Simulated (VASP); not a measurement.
**ZrSeS: equation of state with PBEsol**

ZrSeS:

```
CELL_PARAMETERS angstrom
3.75002 0.00000 0.00000
-1.87501 3.24762 0.00000
0.00000 0.00000 6.23482
ATOMIC_POSITIONS crystal
Zr 0.00000 0.00000 0.01251
Se 0.66667 0.33333 0.75338
S 0.33333 0.66667 0.23411
```

The cell comes from a database or a generator and needn't be the stable form of this composition.

| Quantity | Value |
| --- | --- |
| Program | VASP 6.6.1 |
| Task | equation of state |
| Functional | PBEsol |
| Potentials or basis | VASP PAW PBE potentials, release 64 (Zr_sv, Se, S) |
| Cutoff | 520 eV |
| k mesh | 8 × 8 × 5 |
| Occupations | fermi-dirac, width 0.05 eV |
| Spin | no spin polarisation |

The equilibrium volume is 24.60 Å³/atom, the bulk modulus at fixed shape and positions is 86 GPa and the pressure derivative of the bulk modulus is 4.1.

Energy against volume, from the lowest point:
| volume (Å³/atom) | energy (meV/atom) |
| --- | --- |
| 23.792 | 7.14 |
| 24.298 | 0.59 |
| 24.804 | 0.00 |
| 25.311 | 4.78 |
| 25.817 | 14.41 |
| 26.323 | 28.39 |
| 26.829 | 46.30 |

All runs of the series together: 6.7 min on 1 thread of Intel(R) Xeon(R) Platinum 8488C (Sapphire Rapids) (shared host).

Caveat: the cell was scaled at fixed shape and fractional positions, which overstates the stiffness of a crystal with free parameters, most of all of layers and chains; the PAW data sets were made with another functional, which shifts forces and pressure a little; this functional lacks dispersion, which binds the layers, so the pressure and a relaxed spacing across them are unreliable.
